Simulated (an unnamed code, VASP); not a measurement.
# Ce (fcc): VASP beside the unnamed code

Wanted: the spread between two codes on one cell, functional and k mesh. The cell is taken from a series of runs on this material, whose earlier steps may have relaxed, scaled, displaced or heated it; both programs get it as it stands.

Main program and level: unnamed code; plane waves, with VASP 6.6.1 beside it; r2SCANh with an exact-exchange share of 0.1.

In doubt: the hybrid run may have settled on a false gap or state, so the values of those runs are not to be relied on; where a d or f shell is part filled, a hybrid can land on a higher state, so the values of those runs are not to be relied on; a part-filled 4f shell, where there is one, can sit in one of many states, so energies may not be the lowest and differences between runs may mislead; derivatives with an open 4f shell can jump between states, which bears on forces and vibrations.

## 1. Starting point

Symmetry: Fm-3m, No. 225, cubic system. Conventional cell: a = 4.659 Å, b = 4.659 Å, c = 4.659 Å, α = 90.00°, β = 90.00°, γ = 90.00°. Nearest to Ce lie 12 Ce at 3.29 Å.

Structure file:

```cif
data_structure
_symmetry_space_group_name_H-M 'P 1'
_symmetry_Int_Tables_number 1
_cell_length_a 3.2945
_cell_length_b 3.2945
_cell_length_c 3.2945
_cell_angle_alpha 60.000
_cell_angle_beta 60.000
_cell_angle_gamma 60.000
_cell_volume 25.29
loop_
_atom_site_label
_atom_site_type_symbol
_atom_site_fract_x
_atom_site_fract_y
_atom_site_fract_z
_atom_site_occupancy
Ce1 Ce 0.00000 0.00000 0.00000 1
```

## 2. The unnamed code: single point, r2SCANh with an exact-exchange share of 0.1

The unnamed code runs on its default PAW (the set named soft_2) files.

With cell and atoms fixed, the geometry can't cause a difference; cores, projectors, grids and the points listed under the comparison can.

Input file input.yaml:

```yaml
crystal:
  lattice:
    - [0.0, 2.3295814441, 2.3295814441]
    - [2.3295814441, 0.0, 2.3295814441]
    - [2.3295814441, 2.3295814441, 0.0]
  atoms:
    - { symbol: Ce, position: [0.0, 0.0, 0.0], spin: 1.0 }
magnetization:
  spin_polarized: true
basis:
  ecutwfc: 500
  xc_grid: 2
hamiltonian:
  xc: r2scanh
kpoints:
  mp_grid: { grid: [8, 8, 8] }
scf:
  occupations: { method: fermi_dirac, width: 0.05 }
  max_iter: 150
output:
  forces: true
  stress: true
checkpoint:
  write: "../Ce.r2scanh.run"
  compress: false
  write_wavefunctions: false
  write_every: 100000
```

Command:

```bash
dft run input.yaml --threads 8 --pin off --max-ram 13189MiB --backend cpu --events-out ev --progress --plain --runs-dir out
```

Numbers of over 12 decimals in the logs are rounded to 6 here.

Log:

```text
Warning: output.stress: scf.convergence.dr2_threshold = 1e-7 eV (the SCF's general default) is looser than the 1e-10 eV advised for a printed stress (1e-10 eV for each atom of the cell: 1). What an SCF threshold leaves in a stress goes as its square root, and in the free energy as the threshold itself, and one threshold admits the most on a small cell: [figures from the program's tests cut] Set scf.convergence.dr2_threshold to 1e-10 eV or tighter. The threshold is an SCF's pass mark: one that does not reach it within its budget of iterations ends unconverged, or closes short of it on a stop that the run arms, and scf.convergence.dr2_threshold's page says what that costs each kind of run
Warning: output.stress: scf.exx.energy_threshold = 1e-6 eV is looser than the 1e-8 eV advised for a stress under a hybrid functional (1e-8 eV for each atom of the cell: 1). Every SCF of the exchange loop can meet its threshold on dr2 while the loop round them stops early: no threshold on dr2 bounds what that leaves in the stress. Set scf.exx.energy_threshold to 1e-8 eV or tighter. The threshold is the loop's pass mark: a loop that does not reach it within its budget of cycles ends unconverged, and scf.exx.energy_threshold's page has the law
band count auto-derived: 16 (N_el = 12.0; filled up to band 6; 11 by the electrons, moments and atoms)
Engine: dft, x86_64-unknown-linux-gnu
Pseudopotentials: kind: paw
Pseudopotential: Ce, paw, valence charge 12, recommended cutoff 500 eV (meta_gga), Ce.paw
Functional definition: r2SCANh
  parameter a = 0.1
  parameter k0 = 0.174
  parameter k1 = 0.065
  parameter a1 = 4.9479
  exchange = (1 - a)*r2scan_x(k0 = k0, k1 = k1, a1 = a1) + a*exact_x
  correlation = r2scan_c
Crystal: 1 atoms, lattice volume = 25.285 Å³
Basis set: ecut = 500 eV, 645 PW (Γ), exchange–correlation on 50×50×50 points (8 copies of the dense FFT grid, shifted against one another)
Bands: 16, of which v1, the nominal top of the filled ones, is band 6 counted from 1 (5 counted from 0)
Symmetry: 48 space group operations
Space group: Fm-3m (ITA 225), of the structure as read, at distance tolerance 2.9e-5 Å
Magnetic group: BNS 225.116 (UNI 1618), of the structure as read, at distance tolerance 2.9e-5 Å
k-points: 29 of 512
Non-local potential: Ce, projectors of the file, l = 0: 3, l = 1: 2, l = 2: 2, l = 3: 3
PAW form: soft (Blöchl's): semilocal exchange-correlation on the pseudo side does not see the compensation charge
PAW frozen core: Ce, regenerated for the run's functional, and the local potential with it (the file was generated under x = pbe(κ = 0.804, μ = 0.219515), c = pbe(β = 0.066725))
PAW one-centre angular grid: Ce, 2702 points (default); XC on 160 Gauss nodes
Initial density: superposition of atomic densities (chi_scale 0.1, normalization cell)
Starting moments: Σ|m| = 1 μB on 1 of 1 site
Initial wavefunctions: pseudopotential atomic-orbital guess
Functional: x = r2scan, c = r2scan; τ floored in thin density (d = 2e-4 eV/Å³), warm-up for x = 0.9 r2scan + 0.1 exact, c = r2scan; τ floored in thin density (d = 2e-4 eV/Å³)
iter 1 solved again at ethr=9.81e-2 eV; its pass at ethr=1.00e-1 eV (dr2=1.18e1 eV) is discarded
SCF iter   1: F=—  HF=-6593.430134 eV  |F-HF|=—  |Δ(HF+E_count)|=         —  Δρ=1.42e-1 (↑1.42e-1 ↓1.32e-1)  dr2=1.18e1  dr2_τ=4.83e-2  dr2_m=1.68e-1  M=0.265 μB ∫|m|=0.266 μB  β_m=0.30  ethr=9.81e-2  ⟨swp⟩=2.0  Hψ=4676  notcnv=0
preconditioner: auto → none  [metal: Δε(μ)=0.150 eV  Ē_g=16.443 eV  σ=0.050 eV  W_gap=0.49  n_scr=8 (ndim 8)  ℏωp=23.4 eV  f_vac=0.003  D(μ)=1.08/eV (n_scr^D=14)  sad-step TF]
SCF iter   2: F=—  HF=-6590.441394 eV  |F-HF|=—  |Δ(HF+E_count)|=    2.99e0  Δρ=9.68e-2 (↑9.68e-2 ↓9.22e-2)  dr2=5.30e0  dr2_τ=3.83e-2  dr2_m=8.94e-2  M=0.223 μB ∫|m|=0.223 μB  β_m=0.30  ethr=9.81e-2  ⟨swp⟩=2.1  Hψ=1863  notcnv=0
SCF iter   3: F=—  HF=-6592.193331 eV  |F-HF|=—  |Δ(HF+E_count)|=    1.75e0  Δρ=2.68e-1 (↑2.68e-1 ↓1.13e-1)  dr2=3.10e1  dr2_τ=3.97e-2  dr2_m=1.47e0  M=1.308 μB ∫|m|=1.308 μB  β_m=1.00  ethr=4.42e-2  ⟨swp⟩=4.4  Hψ=3145  notcnv=0
SCF iter   4: F=—  HF=-6589.863362 eV  |F-HF|=—  |Δ(HF+E_count)|=    2.33e0  Δρ=8.70e-2 (↑8.70e-2 ↓3.34e-2)  dr2=1.84e0  dr2_τ=2.26e0  dr2_m=3.95e-1  M=0.330 μB ∫|m|=0.330 μB  β_m=0.30  ethr=4.42e-2  ⟨swp⟩=4.0  Hψ=2599  notcnv=0
SCF iter   5: F=—  HF=-6589.602709 eV  |F-HF|=—  |Δ(HF+E_count)|=   2.61e-1  Δρ=3.26e-2 (↑3.26e-2 ↓2.56e-2)  dr2=3.96e-1  dr2_τ=1.33e-2  dr2_m=8.16e-2  M=0.305 μB ∫|m|=0.305 μB  β_m=0.30  ethr=1.54e-2  ⟨swp⟩=2.1  Hψ=1864  notcnv=0
[...]
hybrid outer 3: dexx = +1.697e-9 eV, tail = 2.40e-9 eV, first dr2_mag = 1.26e-10 eV (risen), magnetization decayed to 0.9925 of itself (not accepted), Δε = 1.77e-4 eV (about 1.05e-4 eV left of the loop's levels), ΔF = 3.78e-31 eV/Å (tail inf)
Frozen-core exchange: fock
SCF iter   1: F=—  HF=-6588.882026 eV  |F-HF|=—  |Δ(HF+E_count)|=         —  Δρ=1.21e-6 (↑1.21e-6 ↓8.78e-7)  dr2=4.41e-10  dr2_τ=4.09e-12  dr2_m=2.06e-10  M=0.001 μB ∫|m|=0.001 μB  β_m=0.30  ethr=1.11e-9  ⟨swp⟩=2.0  Hψ=1856  notcnv=0
[...]
SCF 8 converged in 2 iterations: F = -6588.882026 eV  dr2 = 7.18e-11
  Residual-converged pass: ⟨swp⟩=2.1  Hψ=1237  notcnv=0  max |occ|·‖R‖ = 2.1e-6 eV (tolerance 2.4e-6 eV)  dr2=7.19e-11  dr2_τ=2.45e-12  dr2_m=1.82e-10  dr2_onsite=2.25e-10  max |Δocc| = 3.3e-13
hybrid outer 7: dexx = +8.390e-11 eV, tail = 9.62e-10 eV, first dr2_mag = 2.95e-10 eV (risen), Δε = 4.06e-5 eV (about 6.15e-5 eV left of the loop's levels), ΔF = 6.74e-31 eV/Å (tail inf)
Frozen-core exchange: fock
SCF iter   1: F=—  HF=-6588.882026 eV  |F-HF|=—  |Δ(HF+E_count)|=         —  Δρ=1.18e-6 (↑1.11e-6 ↓1.18e-6)  dr2=4.35e-11  dr2_τ=2.97e-12  dr2_m=3.00e-10  M=0.001 μB ∫|m|=0.001 μB  β_m=0.30  ethr=1.11e-9  ⟨swp⟩=2.0  Hψ=1856  notcnv=0
SCF iter   2: F=-6588.882026 eV  HF=-6588.882026 eV  |F-HF|=1.79e-10  |Δ(HF+E_count)|=  1.47e-10  Δρ=9.49e-7 (↑8.53e-7 ↓9.49e-7)  dr2=5.83e-11  dr2_τ=2.34e-12  dr2_m=1.85e-10  M=0.001 μB ∫|m|=0.001 μB  ethr=1.00e-12  ⟨swp⟩=2.1  Hψ=1302  notcnv=0
SCF 9 converged in 2 iterations: F = -6588.882026 eV  dr2 = 5.83e-11
  Residual-converged pass: ⟨swp⟩=2.0  Hψ=1236  notcnv=0  max |occ|·‖R‖ = 2.4e-6 eV (tolerance 2.4e-6 eV)  dr2=5.83e-11  dr2_τ=2.34e-12  dr2_m=1.86e-10  dr2_onsite=2.30e-10  max |Δocc| = 4.4e-13
hybrid outer 8: dexx = +6.717e-11 eV, tail = 9.52e-10 eV, first dr2_mag = 3.00e-10 eV (risen), Δε = 3.26e-5 eV (about 5.23e-5 eV left of the loop's levels), ΔF = 3.62e-31 eV/Å (tail inf)
Frozen-core exchange: fock
SCF iter   1: F=—  HF=-6588.882026 eV  |F-HF|=—  |Δ(HF+E_count)|=         —  Δρ=1.19e-6 (↑1.11e-6 ↓1.19e-6)  dr2=3.58e-11  dr2_τ=2.84e-12  dr2_m=3.01e-10  M=0.001 μB ∫|m|=0.001 μB  β_m=0.30  ethr=1.11e-9  ⟨swp⟩=2.0  Hψ=1856  notcnv=0
SCF iter   2: F=-6588.882026 eV  HF=-6588.882026 eV  |F-HF|=1.76e-10  |Δ(HF+E_count)|=  1.39e-10  Δρ=9.51e-7 (↑8.52e-7 ↓9.51e-7)  dr2=5.15e-11  dr2_τ=2.28e-12  dr2_m=1.86e-10  M=0.001 μB ∫|m|=0.001 μB  ethr=1.00e-12  ⟨swp⟩=2.1  Hψ=1302  notcnv=0
SCF 10 converged in 2 iterations: F = -6588.882026 eV  dr2 = 5.15e-11
  Residual-converged pass: ⟨swp⟩=2.0  Hψ=1215  notcnv=0  max |occ|·‖R‖ = 2.4e-6 eV (tolerance 2.4e-6 eV)  dr2=5.15e-11  dr2_τ=2.27e-12  dr2_m=1.87e-10  dr2_onsite=2.33e-10  max |Δocc| = 2.5e-13
hybrid outer 9: dexx = +5.952e-11 eV, tail = 9.45e-10 eV, first dr2_mag = 3.01e-10 eV (risen), Δε = 2.79e-5 eV (about 4.71e-5 eV left of the loop's levels), ΔF = 1.31e-30 eV/Å (tail inf)
Frozen-core exchange: fock
SCF iter   1: F=—  HF=-6588.882026 eV  |F-HF|=—  |Δ(HF+E_count)|=         —  Δρ=1.19e-6 (↑1.10e-6 ↓1.19e-6)  dr2=3.17e-11  dr2_τ=2.75e-12  dr2_m=3.00e-10  M=0.001 μB ∫|m|=0.001 μB  β_m=0.30  ethr=1.11e-9  ⟨swp⟩=2.0  Hψ=1856  notcnv=0
SCF iter   2: F=-6588.882026 eV  HF=-6588.882026 eV  |F-HF|=1.76e-10  |Δ(HF+E_count)|=  1.35e-10  Δρ=9.49e-7 (↑8.49e-7 ↓9.49e-7)  dr2=4.75e-11  dr2_τ=2.23e-12  dr2_m=1.86e-10  M=0.001 μB ∫|m|=0.001 μB  ethr=1.00e-12  ⟨swp⟩=2.1  Hψ=1302  notcnv=0
SCF 11 converged in 2 iterations: F = -6588.882026 eV  dr2 = 4.75e-11
  Residual-converged pass: ⟨swp⟩=2.0  Hψ=1219  notcnv=0  max |occ|·‖R‖ = 2.3e-6 eV (tolerance 2.4e-6 eV)  dr2=4.75e-11  dr2_τ=2.23e-12  dr2_m=1.86e-10  dr2_onsite=2.33e-10  max |Δocc| = 3.0e-13
hybrid outer 10: dexx = +5.528e-11 eV, tail = 9.36e-10 eV, Δε = 2.50e-5 eV (about 4.28e-5 eV left of the loop's levels), ΔF = 9.20e-31 eV/Å (tail inf)
this state was not tested for a lower state beside it, because the functional holds exact exchange (a hybrid, or Hartree-Fock), whose exchange loop this test does not read (fock_operator); the stability check (scf.self_checks: high) cannot read this state: a pseudopotential is PAW: the check reads norm-conserving sets alone
hybrid SCF converged: 10 outer / 33 inner (+20 warm-up), last move |dexx| = 5.53e-11 eV, tail = 9.36e-10 eV
Magnetization: 0.0006 μB (6.0003 up, 5.9997 down)
Absolute magnetization: 0.0007 μB (∫|ρ↑−ρ↓|, with the PAW one-centre terms)
Spin contamination: 0.0000 ħ² per cell (⟨S²⟩ above its minimum at these occupations)
Per-site moments (μB) at R_I (Å): [(0.000473556, 1.358992)]
Free energy (F): -6588.882026 eV
Frozen-core exchange: fock
Harris-Foulkes:  -6588.882026 eV  (|F-HF|=1.76e-10)
Internal energy: -6588.875341 eV  (E = F + TS)
E sigma→0 (E₀):  -6588.878683 eV
Entropy (-TS):   -0.006685 eV (-6.685 meV/atom)
Fermi energy:    17.529358 eV
--- Per-component energies (eV) ---
  E_band       = 15.184053
  E_kinetic    = 380.574375
  E_local      = -276.027895  (includes V_loc(G=0)·N_el)
  E_nonlocal   = -53.007512
  E_hartree    = 94.903445
  E_xc         = -202.863213
  E_vxc        = -256.363976  (∫ρ·V_xc dr)
  E_exx        = -11.562885  (= α·E_x^exact, valence–valence)
  E_paw        = -5500.688381  (= ΣΔE_a)
  E_vpaw       = 40.084571  (= ΣTr[D̂ρ^β])
  E_aug_tail   = 0.000000  (compensation charges beyond the density's cutoff)
  E_vtau       = 13.243395  (kinetic-family band-sum trace: ∫τ·v_τ [+ j·A + Jᵃ·Aᵃ] dr)
  E_ewald      = -1020.240777
  E_core_change = 0.037502  (= ΣΔE_core)
  E_smearing   = -0.006685  (= −TS)
  E_closure    = 0.000000  (closes the sum)
  Σ components = -6588.882026   (vs F -6588.882026, Δ=-9.09e-13)
--- Forces (eV/Å), atoms counted from 1 ---
  atom   1  Ce     0.00000000    -0.00000000     0.00000000
  max |Σ_I F_I| component: 3.68e-30 eV/Å
--- Stress (GPa, compression-positive) ---
       -0.897360      -0.000000      -0.000000
       -0.000000      -0.897360      -0.000000
        0.000000      -0.000000      -0.897360
  P = ⅓ Tr σ = -0.8974 GPa (-8.974 kbar)
--- Band table (eV; the first three rows and the last of 58) ---
  k-point 0 ↑: bands = ["-20.1881", "-0.1776", "-0.1776", "-0.1776", "14.2511", "16.8662", "18.2456", "18.2456", "18.2456"]
  k-point 1 ↑: bands = ["-20.0962", "-0.7633", "-0.2408", "-0.2408", "14.9796", "16.6672", "18.1411", "18.2696", "18.2696"]
  k-point 2 ↑: bands = ["-19.8640", "-2.0187", "-0.3892", "-0.3892", "15.3699", "17.4184", "17.8587", "18.3471", "18.3471"]
  k-point 28 ↓: bands = ["-19.2797", "-2.4319", "-2.4319", "-1.5082", "15.6495", "17.5231", "17.5231", "18.2587", "18.7076"]
  guard bands above this table: 7 of the run's 16 bands. The solve was not asked for them (output.publish_guard_bands: true or output.eigenvalues: true publishes all)
```

Elapsed: 66 s, on 8 threads of Intel Xeon 6975P-C (Granite Rapids), shared host.

In the SCF lines HF is the Harris–Foulkes energy and dr2 the Hartree energy of the density residual, in eV; the loop may stop once dr2 is under the threshold and the program's other checks hold. Hψ counts applications of the Hamiltonian.

The run ends at a pressure of -0.90 GPa.

[end of part 1 of 2]

[Lines on the potential files, build, host, timing and source positions are cut from VASP's logs without a mark.]

[Logs are printed without paths, hosts, clocks, repeated set-up lines and the standing remarks that a program may print on its own settings, such as how far it seeks lower states.]

[Hosts, paths, dates, database ids (printed as entryN), source tags and the programs' standing remarks are cut or masked in the printed files.]

[VASP runs that did not converge can be left out without a line of their own.]
